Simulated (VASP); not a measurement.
# Zn2Re: a set of VASP runs

Several runs on Zn2Re, each with its own level, job or cell. The steps: rough relaxation of the start cell, second relaxation, reference run, self-consistent run (r2SCAN + SOC, through ASE), relaxing cell and atoms (BLYP + D3, through ASE) and bands along the symmetry lines (PBE + SOC), changed input. The cell is invented: other elements were put on sites of a known structure type. It may not be a known or stable phase. Left out of this account: 1 further run (relaxation: it ended without a result to show).

Program: VASP 6.6.1. Level of theory: PBE; plane waves and PAW (Zn, Re), in the first sound run; inputs show where later runs differ. Results are calculated unless marked as measured.

Most raw output is cut from this account.

## 1. The starting structure

Before any relaxation, the start is as follows. It takes space group Fm-3m (No. 225, cubic). Conventional cell: a = 5.536 Å, b = 5.536 Å, c = 5.536 Å, α = 90.00°, β = 90.00°, γ = 90.00°. Nearest to Zn lie 4 Re at 2.40 Å. Re has 8 Zn at 2.40 Å nearest. Farther neighbours are not listed.

As a file:

```cif
data_structure
_symmetry_space_group_name_H-M 'P 1'
_symmetry_Int_Tables_number 1
_cell_length_a 3.9143
_cell_length_b 3.9143
_cell_length_c 3.9143
_cell_angle_alpha 60.000
_cell_angle_beta 60.000
_cell_angle_gamma 60.000
_cell_volume 42.41
loop_
_atom_site_label
_atom_site_type_symbol
_atom_site_fract_x
_atom_site_fract_y
_atom_site_fract_z
_atom_site_occupancy
Zn1 Zn 0.25000 0.25000 0.25000 1
Zn2 Zn 0.75000 0.75000 0.75000 1
Re3 Re 0.00000 0.00000 0.00000 1
```

## 2. Rough relaxation of the start cell

The start is only an estimate, so a cheap relaxation brings it near a minimum before any careful run. PBE, the usual starting point, adds the gradient of the density.

File INCAR:

```
SYSTEM = Zn2Re
PREC = Normal
ENCUT = 400
EDIFF = 1E-05
NELM = 60
ISMEAR = -1
SIGMA = 0.05
LREAL = .FALSE.
ALGO = Fast
GGA = PE
NBANDS = 21
LORBIT = 11
LWAVE = .FALSE.
LCHARG = .FALSE.
IBRION = 2
NSW = 40
ISIF = 3
EDIFFG = -0.04
```

File POSCAR:

```
Zn2Re
1.0
    0.0000000000      2.7677996300      2.7677996300
    2.7677996300      0.0000000000      2.7677996300
    2.7677996300      2.7677996300      0.0000000000
Zn Re
2 1
Direct
    0.2500000000      0.2500000000      0.2500000000
    0.7500000000      0.7500000000      0.7500000000
    0.0000000000      0.0000000000      0.0000000000
```

File KPOINTS:

```
Automatic mesh
0
Gamma
5 5 5
0 0 0
```

Potentials, in the order of the species: Zn and Re (PBE family, release 64).

Run with:

```bash
mpirun -np 1 vasp_std
```

It took 11 s on 1 MPI rank of Intel Xeon Platinum 8488C (Sapphire Rapids), shared host; peak memory 0.12 GiB.

This run has no spin polarisation. Its electron count is odd, so without a moment it is a metal by construction. The k-mesh is coarse for a metal. This relaxation is a rough one on cheap settings, only to bring the start near its minimum. After so large a change of volume the plane waves of the start cell no longer fit, so the final stress carries a basis-set error. The data set Re keeps the semicore shell frozen, which is cheaper and a little less accurate. The run keeps the 48 symmetry operations of its start, so it cannot find a distortion of lower symmetry.

The steps of the relaxation:

```
step  energy less that of the first step (eV)  largest force (eV/Å)  pressure (GPa)  volume (Å³)
   1                                   0.0000                0.0000           42.65        42.41
   2                                   0.0254                0.0000          -16.63        69.94
   3                                  -1.1270                0.0000           -1.34        53.51
   4                                  -1.1299                0.0000           -0.54        53.05
   5                                  -1.1303                0.0000            0.14        52.76
```

```
conventional cell, symmetrised  before  after   change
                         a (Å)   5.536  5.954   +7.6 %
                         b (Å)   5.536  5.954   +7.6 %
                         c (Å)   5.536  5.954   +7.6 %
              volume (Å³/atom)   14.14  17.59  +24.4 %
```

The relaxed structure:

```cif
data_structure
_symmetry_space_group_name_H-M 'P 1'
_symmetry_Int_Tables_number 1
_cell_length_a 4.2098
_cell_length_b 4.2098
_cell_length_c 4.2098
_cell_angle_alpha 60.000
_cell_angle_beta 60.000
_cell_angle_gamma 60.000
_cell_volume 52.76
loop_
_atom_site_label
_atom_site_type_symbol
_atom_site_fract_x
_atom_site_fract_y
_atom_site_fract_z
_atom_site_occupancy
Zn1 Zn 0.25000 0.25000 0.25000 1
Zn2 Zn 0.75000 0.75000 0.75000 1
Re3 Re 0.00000 0.00000 0.00000 1
```

Numbers from this step:

```
electrons                       : 31
bands                           : 21
irreducible k-points            : 10
symmetry operations             : 48
free energy (TOTEN)             : -11.59 eV
energy at zero smearing         : -11.57 eV
Fermi energy                    : 2.626 eV
pressure                        : 0.1444 GPa
metallic                        : yes
SCF cycles over all ionic steps : 50
```

It ends with forces that vanish by symmetry and a pressure of 0.14 GPa.

## 3. Second relaxation

The basis stayed that of the start cell while the cell moved. A rerun from the cell reached resets it; the error of the finite cutoff stays.

INCAR is that of step 2.

File POSCAR:

```
Zn2Re
1.0
    0.0000000000      2.9768025688      2.9768025688
    2.9768025688      0.0000000000      2.9768025688
    2.9768025688      2.9768025688      0.0000000000
Zn Re
2 1
Direct
    0.2500000000      0.2500000000      0.2500000000
    0.7500000000      0.7500000000      0.7500000000
    0.0000000000      0.0000000000      0.0000000000
```

KPOINTS is that of step 2.

Run with:

```bash
mpirun -np 1 vasp_std
```

The job ended after 7.6 s (1 MPI rank; peak memory 0.14 GiB).

Little changed from the start: no atom moved by 0.005 Å and no cell edge by 0.1 %.

This step gave:

```
free energy (TOTEN)             : -11.62 eV
energy at zero smearing         : -11.61 eV
Fermi energy                    : 2.607 eV
pressure                        : 0.09246 GPa
SCF cycles over all ionic steps : 26
```

It ends with forces that vanish by symmetry and a pressure of 0.09 GPa.

## 4. Reference run

A single point gives energy, forces and stress at these settings.

File INCAR:

```
SYSTEM = Zn2Re
PREC = Accurate
ENCUT = 400
EDIFF = 1E-06
NELM = 100
ISMEAR = -1
SIGMA = 0.05
LREAL = .FALSE.
ALGO = Normal
GGA = PE
NBANDS = 21
LORBIT = 11
LWAVE = .FALSE.
LCHARG = .FALSE.
ISIF = 2
```

File POSCAR:

```
Zn2Re
1.0
    0.0000000000      2.9792257372      2.9792257372
    2.9792257372      0.0000000000      2.9792257372
    2.9792257372      2.9792257372      0.0000000000
Zn Re
2 1
Direct
    0.2500000000      0.2500000000      0.2500000000
    0.7500000000      0.7500000000      0.7500000000
    0.0000000000      0.0000000000      0.0000000000
```

File KPOINTS:

```
Automatic mesh
0
Gamma
7 7 7
0 0 0
```

Run with:

```bash
mpirun -np 1 vasp_std
```

Run time: 11 s. Hardware: 1 MPI rank; peak memory 0.16 GiB.

Numbers from this step:

| Item | Value |
| --- | --- |
| SCF cycles | 12 |
| irreducible k-points | 20 |
| free energy (TOTEN) | -11.56 eV |
| energy at zero smearing | -11.54 eV |
| Fermi energy | 2.637 eV |
| pressure | 0.08181 GPa |

The pressure is 0.08 GPa and the largest force 0.000 eV/Å.

## 5. Self-consistent run (r2SCAN + SOC, through ASE)

This step: r2SCAN, spin-orbit coupling; plane waves and PAW (Zn, Re); invented cell (VASP 6.6.1).

System of this step: Zn2Re. It takes space group Fm-3m (No. 225, cubic). Conventional cell: a = 5.958 Å, b = 5.958 Å, c = 5.958 Å, α = 90.00°, β = 90.00°, γ = 90.00°. Zn has 4 Re at 2.58 Å nearest. Re has 8 Zn at 2.58 Å nearest. Farther neighbours are not listed.

A single point gives energy, forces and stress at these settings. r2SCAN adds the kinetic-energy density, costs more than a GGA and is run with LASPH. Spin-orbit coupling needs spinors and the noncollinear program, where each band holds one electron.

File run.py:

```python
import numpy as np
from ase.calculators.vasp import Vasp
from ase.io import read
from ase.dft.bandgap import bandgap

atoms = read('Zn2Re.cif')

calc = Vasp(
    xc='r2scan',
    pp='PBE',
    prec='Accurate',
    encut=400,
    ediff=1e-06,
    nelm=100,
    ismear=0,
    sigma=0.05,
    lreal=False,
    algo='Normal',
    lasph=True,
    lnoncollinear=True,
    nbands=152,
    gga_compat=False,
    lsorbit=True,
    lmaxmix=4,
    lorbit=11,
    lwave=False,
    lcharg=False,
    isif=2,
    pp_version='64',
    setups={'Zn': '', 'Re': ''},
    kpts=(3, 3, 3),
    gamma=True,
    txt='vasp.out',
    custom={'MAGMOM': '0 0 0 0 0 0 0 0 0 0 0 0 0 0 0 0 0 0 0 0 0 0 0 0 0 0 0 0 0 0 0 0 0 0 0 0'},
)
atoms.calc = calc

print("energy (eV):", round(atoms.get_potential_energy(), 6))
print("Fermi level (eV):", round(calc.get_fermi_level(), 4))
print("forces (eV/A):")
print(np.round(atoms.get_forces(), 4))
print("stress (GPa, Voigt, tension positive):", np.round(atoms.get_stress() * 160.21766, 3))
gap, p1, p2 = bandgap(calc, direct=False)
print("gap on the mesh (eV):", round(gap, 4))
```

File Zn2Re.cif:

```cif
data_Zn2Re
_cell_length_a 5.95845147
_cell_length_b 5.95845147
_cell_length_c 5.95845147
_cell_angle_alpha 90.00000000
_cell_angle_beta 90.00000000
_cell_angle_gamma 90.00000000
_space_group_name_H-M_alt 'P1'
_space_group_name_Hall 'P 1'
_space_group_IT_number 1
loop_
_space_group_symop_operation_xyz
'x,y,z'
loop_
_atom_site_label
_atom_site_type_symbol
_atom_site_symmetry_multiplicity
_atom_site_Wyckoff_symbol
_atom_site_fract_x
_atom_site_fract_y
_atom_site_fract_z
_atom_site_occupancy
Zn1 Zn 1 a 0.2500000000 0.7500000000 0.7500000000 1
Zn2 Zn 1 a 0.2500000000 0.2500000000 0.7500000000 1
Zn3 Zn 1 a 0.2500000000 0.2500000000 0.2500000000 1
Zn4 Zn 1 a 0.2500000000 0.7500000000 0.2500000000 1
Zn5 Zn 1 a 0.7500000000 0.7500000000 0.2500000000 1
Zn6 Zn 1 a 0.7500000000 0.2500000000 0.2500000000 1
Zn7 Zn 1 a 0.7500000000 0.2500000000 0.7500000000 1
Zn8 Zn 1 a 0.7500000000 0.7500000000 0.7500000000 1
Re1 Re 1 a 0.0000000000 0.0000000000 0.0000000000 1
Re2 Re 1 a 0.0000000000 0.5000000000 0.5000000000 1
Re3 Re 1 a 0.5000000000 0.0000000000 0.5000000000 1
Re4 Re 1 a 0.5000000000 0.5000000000 0.0000000000 1
```

Run with:

```bash
export ASE_VASP_COMMAND="mpirun -np 1 vasp_ncl"
python run.py
```

Run time: 18 min. Hardware: 1 MPI rank; peak memory 0.63 GiB.

The PAW data sets were made with PBE, which is usual practice but a small mismatch for other functionals. At this level the cell is under a tension of 2.1 GPa, so at these settings it is away from equilibrium.

Numbers from this step:

```yaml
scf_cycles: 24
electrons: 124
bands: 152
irreducible_k_points: 4
free_energy_toten: -269.3655 eV
energy_at_zero_smearing: -269.3416 eV
fermi_energy: 2.589 eV
pressure: -2.089 GPa
```

On-site spin-orbit energy by atom:

```
atom  on-site spin-orbit energy (eV)
 Zn1                          -0.009
 Zn2                          -0.009
 Zn3                          -0.009
 Zn4                          -0.009
 Zn5                          -0.009
 Zn6                          -0.009
 Zn7                          -0.009
 Zn8                          -0.009
 Re9                          -0.782
Re10                          -0.782
Re11                          -0.782
Re12                          -0.782
```

The pressure is -2.09 GPa and the largest force 0.000 eV/Å, so the cell is not at a minimum at these settings.

## 6. Relaxing cell and atoms (BLYP + D3, through ASE)

This step: BLYP with D3, spin-polarised from a ferromagnetic start; plane waves and PAW (Zn, Re); invented cell (VASP 6.6.1).

System of this step: Zn2Re. It takes space group Fm-3m (No. 225, cubic). Conventional cell: a = 5.958 Å, b = 5.958 Å, c = 5.958 Å, α = 90.00°, β = 90.00°, γ = 90.00°. Nearest to Zn lie 4 Re at 2.58 Å. Nearest to Re lie 8 Zn at 2.58 Å. Farther neighbours are not listed.

Properties are meant for the cell that this level of theory prefers, so cell and atoms are relaxed first (ISIF = 3) until forces and stress are small; EDIFFG sets the threshold. BLYP comes from molecular chemistry and underbinds dense solids. A dispersion term adds the long-range attraction that semilocal functionals lack. D3 makes the C6 coefficients depend on coordination; zero damping switches the term off at short range.

File run.py:

```python
import numpy as np
from ase.calculators.vasp import Vasp
from ase import Atoms

atoms = Atoms(['Zn', 'Zn', 'Re'],
              cell=[[-0.0, 2.97922574, 2.97922574], [2.97922574, -0.0, 2.97922574], [2.97922574, 2.97922574, -0.0]],
              scaled_positions=[[0.25, 0.25, 0.25], [0.75, 0.75, 0.75], [0.0, 0.0, 0.0]],
              pbc=True)

calc = Vasp(
    xc='blyp',
    pp='PBE',
    prec='Accurate',
    encut=400,
    ediff=1e-06,
    nelm=100,
    ismear=1,
    sigma=0.2,
    lreal=False,
    algo='Normal',
    ivdw=11,
    vdw_s6=1.0,
    vdw_s8=1.682,
    vdw_sr=1.094,
    nbands=23,
    ispin=2,
    lmaxmix=4,
    lorbit=11,
    lwave=False,
    lcharg=False,
    ibrion=2,
    nsw=60,
    isif=3,
    ediffg=-0.01,
    pp_version='64',
    setups={'Zn': '', 'Re': ''},
    kpts=(7, 7, 7),
    gamma=True,
    txt='vasp.out',
    custom={'VDW_SR8': '1'},
    magmom=[0.0, 0.0, 1.0],
)
atoms.calc = calc

print("energy (eV):", round(atoms.get_potential_energy(), 6))
print("Fermi level (eV):", round(calc.get_fermi_level(), 4))
print("forces (eV/A):")
print(np.round(atoms.get_forces(), 4))
print("stress (GPa, Voigt, tension positive):", np.round(atoms.get_stress() * 160.21766, 3))
print("magnetic moment (muB):", round(atoms.get_magnetic_moment(), 3))
print("cell (A, degrees):", np.round(atoms.cell.cellpar(), 4))
print("volume (A^3):", round(atoms.get_volume(), 4))
print("positions:")
print(np.round(atoms.get_scaled_positions(), 5))
```

Run with:

```bash
export ASE_VASP_COMMAND="mpirun -np 1 vasp_std"
python run.py
```

Elapsed: 40 s, on 1 MPI rank; peak memory 0.19 GiB.

Dispersion corrections of this kind ignore metallic screening and tend to overbind metals.

Relaxation path:

```
step  energy less that of the first step (eV)  largest force (eV/Å)  pressure (GPa)  volume (Å³)
   1                                   0.0000                0.0000           -0.20        52.89
   2                                   0.0000                0.0000            0.04        52.72
```

```
conventional cell, symmetrised  before  after  change
                         a (Å)   5.958  5.952  -0.1 %
                         b (Å)   5.958  5.952  -0.1 %
                         c (Å)   5.958  5.952  -0.1 %
              volume (Å³/atom)   17.63  17.57  -0.3 %
```

Final coordinates:

```cif
data_structure
_symmetry_space_group_name_H-M 'P 1'
_symmetry_Int_Tables_number 1
_cell_length_a 4.2089
_cell_length_b 4.2089
_cell_length_c 4.2089
_cell_angle_alpha 60.000
_cell_angle_beta 60.000
_cell_angle_gamma 60.000
_cell_volume 52.72
loop_
_atom_site_label
_atom_site_type_symbol
_atom_site_fract_x
_atom_site_fract_y
_atom_site_fract_z
_atom_site_occupancy
Zn1 Zn 0.25000 0.25000 0.25000 1
Zn2 Zn 0.75000 0.75000 0.75000 1
Re3 Re 0.00000 0.00000 0.00000 1
```

This step gave:

```yaml
electrons: 31
bands: 23
irreducible_k_points: 20
free_energy_toten: -11.34 eV
energy_at_zero_smearing: -11.33 eV
fermi_energy: 3.270 eV
pressure: 0.04490 GPa
moment_of_the_cell_from_the_last_line_of_the_log: 1.568 μB
scf_cycles_over_all_ionic_steps: 19
```

Spin moment in the PAW sphere by atom:

```
atom  spin moment in the PAW sphere (μB)
 Zn1                                0.01
 Zn2                                0.01
 Re3                                1.52
```

It ends with forces that vanish by symmetry and a pressure of 0.04 GPa.

## 7. Bands along the symmetry lines (PBE + SOC), changed input

This step: PBE, spin-orbit coupling; plane waves and PAW (Zn, Re); invented cell (VASP 6.6.1).

Levels along the symmetry lines show where the bands peak and cross; KPOINTS_OPT computes them in the converged potential. Some settings are moved from the usual, to see what they do.

Changes to INCAR since step 4:

```diff
@@ -10,3 +10,9 @@
 GGA = PE
-NBANDS = 21
+LNONCOLLINEAR = .TRUE.
+MAGMOM = 0 0 0 0 0 0 0 0 0
+NBANDS = 42
+GGA_COMPAT = .FALSE.
+LASPH = .TRUE.
+LSORBIT = .TRUE.
+LMAXMIX = 4
 LORBIT = 11
@@ -14,2 +20,2 @@
 LCHARG = .FALSE.
-ISIF = 2
+NELECT = 30.5
```

POSCAR is that of step 4.

File KPOINTS:

```
Automatic mesh
0
Monkhorst-Pack
5 5 5
0 0 0
```

File KPOINTS_OPT:

```
Line mode
16
Line-mode
Reciprocal
  0.00000000   0.00000000   0.00000000 GAMMA
  0.50000000   0.00000000   0.50000000 X

  0.50000000   0.00000000   0.50000000 X
  0.50000000   0.25000000   0.75000000 W

  0.50000000   0.25000000   0.75000000 W
  0.37500000   0.37500000   0.75000000 K

  0.37500000   0.37500000   0.75000000 K
  0.00000000   0.00000000   0.00000000 GAMMA

  0.00000000   0.00000000   0.00000000 GAMMA
  0.50000000   0.50000000   0.50000000 L

  0.50000000   0.50000000   0.50000000 L
  0.62500000   0.25000000   0.62500000 U

  0.62500000   0.25000000   0.62500000 U
  0.50000000   0.25000000   0.75000000 W

  0.50000000   0.25000000   0.75000000 W
  0.50000000   0.50000000   0.50000000 L

  0.50000000   0.50000000   0.50000000 L
  0.37500000   0.37500000   0.75000000 K

  0.62500000   0.25000000   0.62500000 U
  0.50000000   0.00000000   0.50000000 X
```

Run with:

```bash
mpirun -np 1 vasp_ncl
```

Elapsed: 4.8 min, on 1 MPI rank; peak memory 0.25 GiB.

The run converged; its settings lie outside those of the reference runs, so its numbers are set aside.

Settings moved from the usual: NELECT = 30.5.

NELECT differs from the neutral count, so the cell is charged against a uniform background: another system, not a numerical setting.

## 8. What came out

| Item | Value |
| --- | --- |
| pressure (PBE, 7×7×7 mesh) | 0.0818 GPa |
| pressure (r2SCAN + SOC, 3×3×3 mesh) | -2.09 GPa |
| relaxed volume (BLYP + D3, 7×7×7 mesh, ferromagnetic start) | 17.57 Å³/atom |
| relaxed conventional cell a, b, c (BLYP + D3, 7×7×7 mesh, ferromagnetic start) | 5.952, 5.952, 5.952 Å |
| space group after relaxing, within 0.02 Å (held by the run) (BLYP + D3, 7×7×7 mesh, ferromagnetic start) | Fm-3m (No. 225) |

What this shows: Total energies from different functionals or data sets have different zeros and can't be compared. Rough relaxation of the start cell: The cell grew by 24.4 % in volume. Self-consistent run (r2SCAN + SOC, through ASE): Of the on-site spin-orbit energy by atom, the largest in size is -0.782 eV, on Re9; means by element: Zn -0.009, Re -0.782. Relaxing cell and atoms (BLYP + D3, through ASE): The cell shrank by 0.3 % in volume. Relaxing cell and atoms (BLYP + D3, through ASE): Of the spin moment in the PAW sphere by atom, the largest in size is 1.52 μB, on Re3. The k-sampling is coarse for a metal, so the Fermi level, moments, pressures and the shape of the cell carry errors. With an odd electron count and no spin the cell is a metal by construction. No search among competing phases was made. All values are for a static lattice at zero temperature.

[Lines on the potential files, build, host, timing and source positions are cut from VASP's logs without a mark.]

[Logs are printed without paths, hosts, clocks, repeated set-up lines and the standing remarks that a program may print on its own settings, such as how far it seeks lower states.]

[Hosts, paths, dates, database ids (printed as entryN), source tags and the programs' standing remarks are cut or masked in the printed files.]

[A measured line is paired with the nearest computed mode of its activity, which favours agreement.]

[In band tables of VASP the shares of atoms and orbitals are scaled to a sum of 1 inside the atoms' spheres.]
